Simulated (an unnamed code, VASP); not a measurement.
# Cross-check of ZrO2 (Cubic zirconia) between VASP and the unnamed code, part 3 of 3

Aim: how closely do two programs agree when they are given the same cell, functional and k mesh? The cell is taken from a series of runs on this material, whose earlier steps may have relaxed, scaled, displaced or heated it; both programs get it as it stands.

VASP 6.6.1 and the unnamed code.

So far: The starting structure; the unnamed code: zone-centre phonons, LDA; VASP: zone-centre phonons, LDA.

## (3) VASP: zone-centre phonons, LDA (continued)

Level of this step: LDA; plane waves and PAW (O, Zr_sv) (VASP).

Numbers of over 12 decimals in the logs are rounded to 6 here.

OUTCAR, selected parts (step 3):

```text
ion  position               nearest neighbor table
   1  0.250  0.250  0.250-   3 2.20   3 2.20   3 2.20   3 2.20
   2  0.750  0.750  0.750-   3 2.20   3 2.20   3 2.20   3 2.20
   3  0.000  0.000  0.000-   2 2.20   1 2.20   2 2.20   1 2.20   2 2.20   2 2.20   1 2.20   1 2.20

  LATTYP: Found a body centered tetragonal cell.
 ALAT       =     3.6253387450
 C/A-ratio  =     1.3758796583

 Subroutine GETGRP returns: Found 16 space group operations
 (whereof 16 operations were pure point group operations)

The static configuration has the point symmetry D_4h.

 Found     59 irreducible k-points:

   k-points           NKPTS =     59   k-points in BZ     NKDIM =     59   number of bands    NBANDS=     18

   dimension x,y,z NGX =    30 NGY =   30 NGZ =   30
   dimension x,y,z NGXF=    60 NGYF=   60 NGZF=   60

   ENCUT  =  600.0 eV  44.10 Ry    6.64 a.u.   7.14  7.14  7.24*2*pi/ulx,y,z

   NELECT =      24.0000    total number of electrons

 k-points in reciprocal lattice and weights: Automatic mesh
   0.00000000  0.00000000  0.00000000       0.002
   0.12500000 -0.00000000  0.00000000       0.016
   0.25000000 -0.00000000  0.00000000       0.016
   0.37500000 -0.00000000  0.00000000       0.016
   0.50000000 -0.00000000  0.00000000       0.008
   0.12500000  0.12500000  0.00000000       0.004
   0.25000000  0.12500000  0.00000000       0.016
   0.37500000  0.12500000  0.00000000       0.016
   0.50000000  0.12500000  0.00000000       0.016
[...]
-0.37500000  0.12500000  0.50000000       0.008
  -0.25000000  0.25000000  0.50000000       0.004

 average (electrostatic) potential at core
       1 -67.6152       2 -67.6152       3 -75.6067

  Total       -2.3702465     -2.3702465      0.0965950      0.0000000      0.0000000      0.0000000
  in kB     -115.8531543   -115.8531543      4.7213797      0.0000000      0.0000000      0.0000000
  external PRESSURE =     -75.6616429 kB  Pullay stress =       0.0000000 kB

  energy-cutoff  :      600.00
  volume of cell :       32.78
      direct lattice vectors                 reciprocal lattice vectors
     0.000000000  2.563501611  2.494014917    -0.195045713  0.195045713  0.200479956
     2.563501611  0.000000000  2.494014917     0.195045713 -0.195045713  0.200479956
     2.563501611  2.563501611  0.000000000     0.195045713  0.195045713 -0.200479956

 POSITION                                       TOTAL-FORCE (eV/Angst)
 -----------------------------------------------------------------------------------
      1.28175      1.28175      1.24701         0.000000     -0.000000      0.000000
      3.84525      3.84525      3.74102         0.000000     -0.000000     -0.000000
      0.00000      0.00000      0.00000        -0.000000      0.000000     -0.000000
 -----------------------------------------------------------------------------------
    total drift:                                0.000000     -0.000000      0.000000

 MACROSCOPIC STATIC DIELECTRIC TENSOR (including local field effects in DFT)
 ------------------------------------------------------
           5.922898     0.000000    -0.000000
           0.000000     5.922898    -0.000000
          -0.000000    -0.000000     5.738258
 ------------------------------------------------------

 PIEZOELECTRIC TENSOR (including local field effects)  for field in x, y, z        (C/m^2)
          XX          YY          ZZ          XY          YZ          ZX
  --------------------------------------------------------------------------------
  x     0.00000     0.00000     0.00000     0.00000     0.00000     0.00000
  y     0.00000     0.00000     0.00000     0.00000     0.00000     0.00000
  z     0.00000     0.00000     0.00000     0.00000     0.00000     0.00000

 BORN EFFECTIVE CHARGES (including local field effects) (in |e|, cummulative output)
 ---------------------------------------------------------------------------------
 ion    1
    1    -2.89810     0.00000     0.00000
    2     0.00000    -2.89810     0.00000
    3     0.00000     0.00000    -2.81058
 ion    2
    1    -2.89810     0.00000     0.00000
    2     0.00000    -2.89810     0.00000
    3     0.00000     0.00000    -2.81058
 ion    3
    1     5.79621     0.00000     0.00000
    2     0.00000     5.79621     0.00000
    3     0.00000     0.00000     5.62115

 Eigenvectors and eigenvalues of the dynamical matrix
 ----------------------------------------------------

   1 f  =   17.554478 THz   110.298039 2PiTHz  585.554359 cm-1    72.599455 meV
             X         Y         Z           dx          dy          dz
      1.281751  1.281751  1.247007     0.000000    0.000000   -0.707107
      3.845252  3.845252  3.741022    -0.000000   -0.000000    0.707107
      0.000000  0.000000  0.000000    -0.000000    0.000000   -0.000000

   2 f  =   16.154163 THz   101.499602 2PiTHz  538.844890 cm-1    66.808222 meV
             X         Y         Z           dx          dy          dz
      1.281751  1.281751  1.247007     0.000000    0.707107    0.000000
      3.845252  3.845252  3.741022    -0.000000   -0.707107   -0.000000
      0.000000  0.000000  0.000000     0.000000   -0.000000    0.000000

   3 f  =   16.154163 THz   101.499602 2PiTHz  538.844890 cm-1    66.808222 meV
             X         Y         Z           dx          dy          dz
      1.281751  1.281751  1.247007     0.707107   -0.000000    0.000000
      3.845252  3.845252  3.741022    -0.707107    0.000000   -0.000000
      0.000000  0.000000  0.000000     0.000000    0.000000    0.000000

   4 f  =    6.981068 THz    43.863341 2PiTHz  232.863348 cm-1    28.871363 meV
             X         Y         Z           dx          dy          dz
      1.281751  1.281751  1.247007     0.000000   -0.000000   -0.608419
      3.845252  3.845252  3.741022     0.000000   -0.000000   -0.608419
      0.000000  0.000000  0.000000     0.000000    0.000000    0.509562

   5 f  =    6.892604 THz    43.307508 2PiTHz  229.912521 cm-1    28.505507 meV
             X         Y         Z           dx          dy          dz
      1.281751  1.281751  1.247007    -0.567094   -0.219958    0.000000
      3.845252  3.845252  3.741022    -0.567094   -0.219958    0.000000
      0.000000  0.000000  0.000000     0.475436    0.184406   -0.000000

   6 f  =    6.892604 THz    43.307508 2PiTHz  229.912521 cm-1    28.505507 meV
             X         Y         Z           dx          dy          dz
      1.281751  1.281751  1.247007    -0.219958    0.567094   -0.000000
      3.845252  3.845252  3.741022    -0.219958    0.567094   -0.000000
      0.000000  0.000000  0.000000     0.184406   -0.475436    0.000000

   7 f/i=    0.000288 THz     0.001812 2PiTHz    0.009619 cm-1     0.001193 meV
             X         Y         Z           dx          dy          dz
      1.281751  1.281751  1.247007     0.000000   -0.000000    0.360315
      3.845252  3.845252  3.741022     0.000000   -0.000000    0.360315
      0.000000  0.000000  0.000000     0.000000   -0.000000    0.860434

   8 f/i=    0.002796 THz     0.017568 2PiTHz    0.093264 cm-1     0.011563 meV
             X         Y         Z           dx          dy          dz
      1.281751  1.281751  1.247007     0.083031   -0.350897   -0.000000
      3.845252  3.845252  3.741022     0.083031   -0.350897   -0.000000
      0.000000  0.000000  0.000000     0.198076   -0.837091   -0.000000

   9 f/i=    0.002796 THz     0.017568 2PiTHz    0.093264 cm-1     0.011563 meV
             X         Y         Z           dx          dy          dz
      1.281751  1.281751  1.247007     0.350897    0.083031    0.000000
      3.845252  3.845252  3.741022     0.350897    0.083031    0.000000
      0.000000  0.000000  0.000000     0.837091    0.198076    0.000000

 MACROSCOPIC STATIC DIELECTRIC TENSOR IONIC CONTRIBUTION
 ------------------------------------------------------
          40.244023    -0.000000    -0.000000
          -0.000000    40.244023     0.000000
           0.000000     0.000000    36.927295
 ------------------------------------------------------

 ELASTIC MODULI CONTR FROM IONIC RELAXATION (kBar)
 Direction    XX          YY          ZZ          XY          YZ          ZX
 --------------------------------------------------------------------------------
 XX           0.0000      0.0000      0.0000      0.0000      0.0000      0.0000
 YY           0.0000      0.0000      0.0000      0.0000      0.0000      0.0000
 ZZ           0.0000      0.0000      0.0000      0.0000      0.0000      0.0000
 XY           0.0000      0.0000      0.0000   -226.4955      0.0000     -0.0000
 YZ           0.0000      0.0000      0.0000      0.0000   -225.2236      0.0000
 ZX           0.0000      0.0000      0.0000     -0.0000      0.0000   -211.8569
 --------------------------------------------------------------------------------

 PIEZOELECTRIC TENSOR IONIC CONTR  for field in x, y, z        (C/m^2)
          XX          YY          ZZ          XY          YZ          ZX
  --------------------------------------------------------------------------------
  x     0.00000     0.00000     0.00000    -0.00000    -0.00000     0.00000
  y     0.00000     0.00000     0.00000    -0.00000    -0.00000    -0.00000
  z     0.00000     0.00000     0.00000     0.00000    -0.00000    -0.00000
```

## (4) Comparison

Known differences besides the potentials themselves: the two LDA forms differ slightly; fixed occupations in the unnamed code, narrow Gaussian smearing in VASP; the cutoff is 420 eV in the unnamed code and 600 eV in VASP; VASP's log shows a relativistic correction to its local exchange, the unnamed code's none. Total energies have different zeros and are not compared.

The two programs side by side:

```csv
quantity,unnamed code,VASP,difference
ε∞ xx,5.91,5.92,-0.24 %
ε∞ yy,5.91,5.92,-0.24 %
ε∞ zz,5.73,5.74,-0.22 %
Born charge of O1 (mean of the diagonal) (e),-2.87,-2.87,0.00
Born charge of Zr3 (mean of the diagonal) (e),5.74,5.74,0.00
optical mode 1 to 2 (cm⁻¹),222.9,229.9,-3.05 %
optical mode 3 (cm⁻¹),226.5,232.9,-2.74 %
optical mode 4 to 5 (cm⁻¹),536.3,538.8,-0.48 %
optical mode 6 (cm⁻¹),582.7,585.6,-0.48 %
```

Modes are paired by rising frequency, not by their patterns, so a pair may set unlike modes beside each other; they are those without the splitting of longitudinal modes.

## (5) Summary of results

```json
{
  "r.m.s. difference of the optical zone-centre modes, each program's sorted by frequency (zone-centre phonons, LDA)": "5.2 cm⁻¹",
  "difference in optical mode 1 to 2 (zone-centre phonons, LDA)": "-3.1 %"
}
```

**Reading.** The r.m.s. difference of the optical zone-centre modes, each program's sorted by frequency is 5.2 cm⁻¹ (zone-centre phonons, LDA). Among the rows given in per cent, the largest difference of the zone-centre phonons, LDA pair is in optical mode 1 to 2, -3.1 %. Such differences can come from data sets, numerical settings and the points named under the comparisons, not from the functional's error against experiment.

Wall times of the underlying runs (LDA, ZrO2, 3 atoms, k-mesh 8×8×8), on shared hosts:

| program | run | cutoff | hardware | wall time |
| --- | --- | --- | --- | --- |
| VASP | DFPT phonons and dielectric response | 600 eV | 2 MPI ranks of Intel Xeon 6975P-C (Granite Rapids) | not given |
| unnamed code | DFPT phonons | 420 eV | 4 threads of Intel Xeon at 2.50GHz (Skylake/Cascade Lake) | 93 s |

[Lines on the potential files, build, host, timing and source positions are cut from VASP's logs without a mark.]

[Logs are printed without paths, hosts, clocks, repeated set-up lines and the standing remarks that a program may print on its own settings, such as how far it seeks lower states.]

[Hosts, paths, dates, database ids (printed as entryN), source tags and the programs' standing remarks are cut or masked in the printed files.]

[VASP runs that did not converge can be left out without a line of their own.]
